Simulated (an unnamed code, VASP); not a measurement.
## One calculation of LaTe, two programs

```
La Te
1.0
     0.00000    3.18945    3.18945
     3.18945    0.00000    3.18945
     3.18945    3.18945    0.00000
La Te
1 1
Cartesian
  0.0000 0.0000 0.0000
  3.1894 3.1894 3.1894
```

Change from the starting cell: volume scaled by 0.98.

Alike in both runs: task single point; functional PBE; k mesh 10 × 10 × 10; occupations fermi-dirac, width 0.08 eV; no spin polarisation.

|  | VASP | unnamed code |
| --- | --- | --- |
| version | VASP 6.6.1 | unnamed code |
| potentials or method | VASP PAW PBE potentials, release 64 (La, Te), cutoff 520 eV | all-electron LAPW, scalar-relativistic |

|  | VASP | unnamed code | unnamed code less VASP |
| --- | --- | --- | --- |
| pressure (GPa) | 3.1 | 3.2 | +0.12 |

The unnamed code ran all-electron here, so the differences hold the error of VASP's frozen core and of both bases.

The runs have no spin-orbit coupling, so splittings on La, Te are missing.

Time and hardware:

- unnamed code: 17 s of wall time on 1 thread (processor not recorded), started by `dft run input.yaml --threads 1 --pin off --max-ram 2048MiB --backend cpu --events-out ev --progress --plain --runs-dir out`.

Each time is that of a single run on a host shared with other jobs, which can slow it. A run may also have computed things that aren't shown. The unnamed code was a development build.
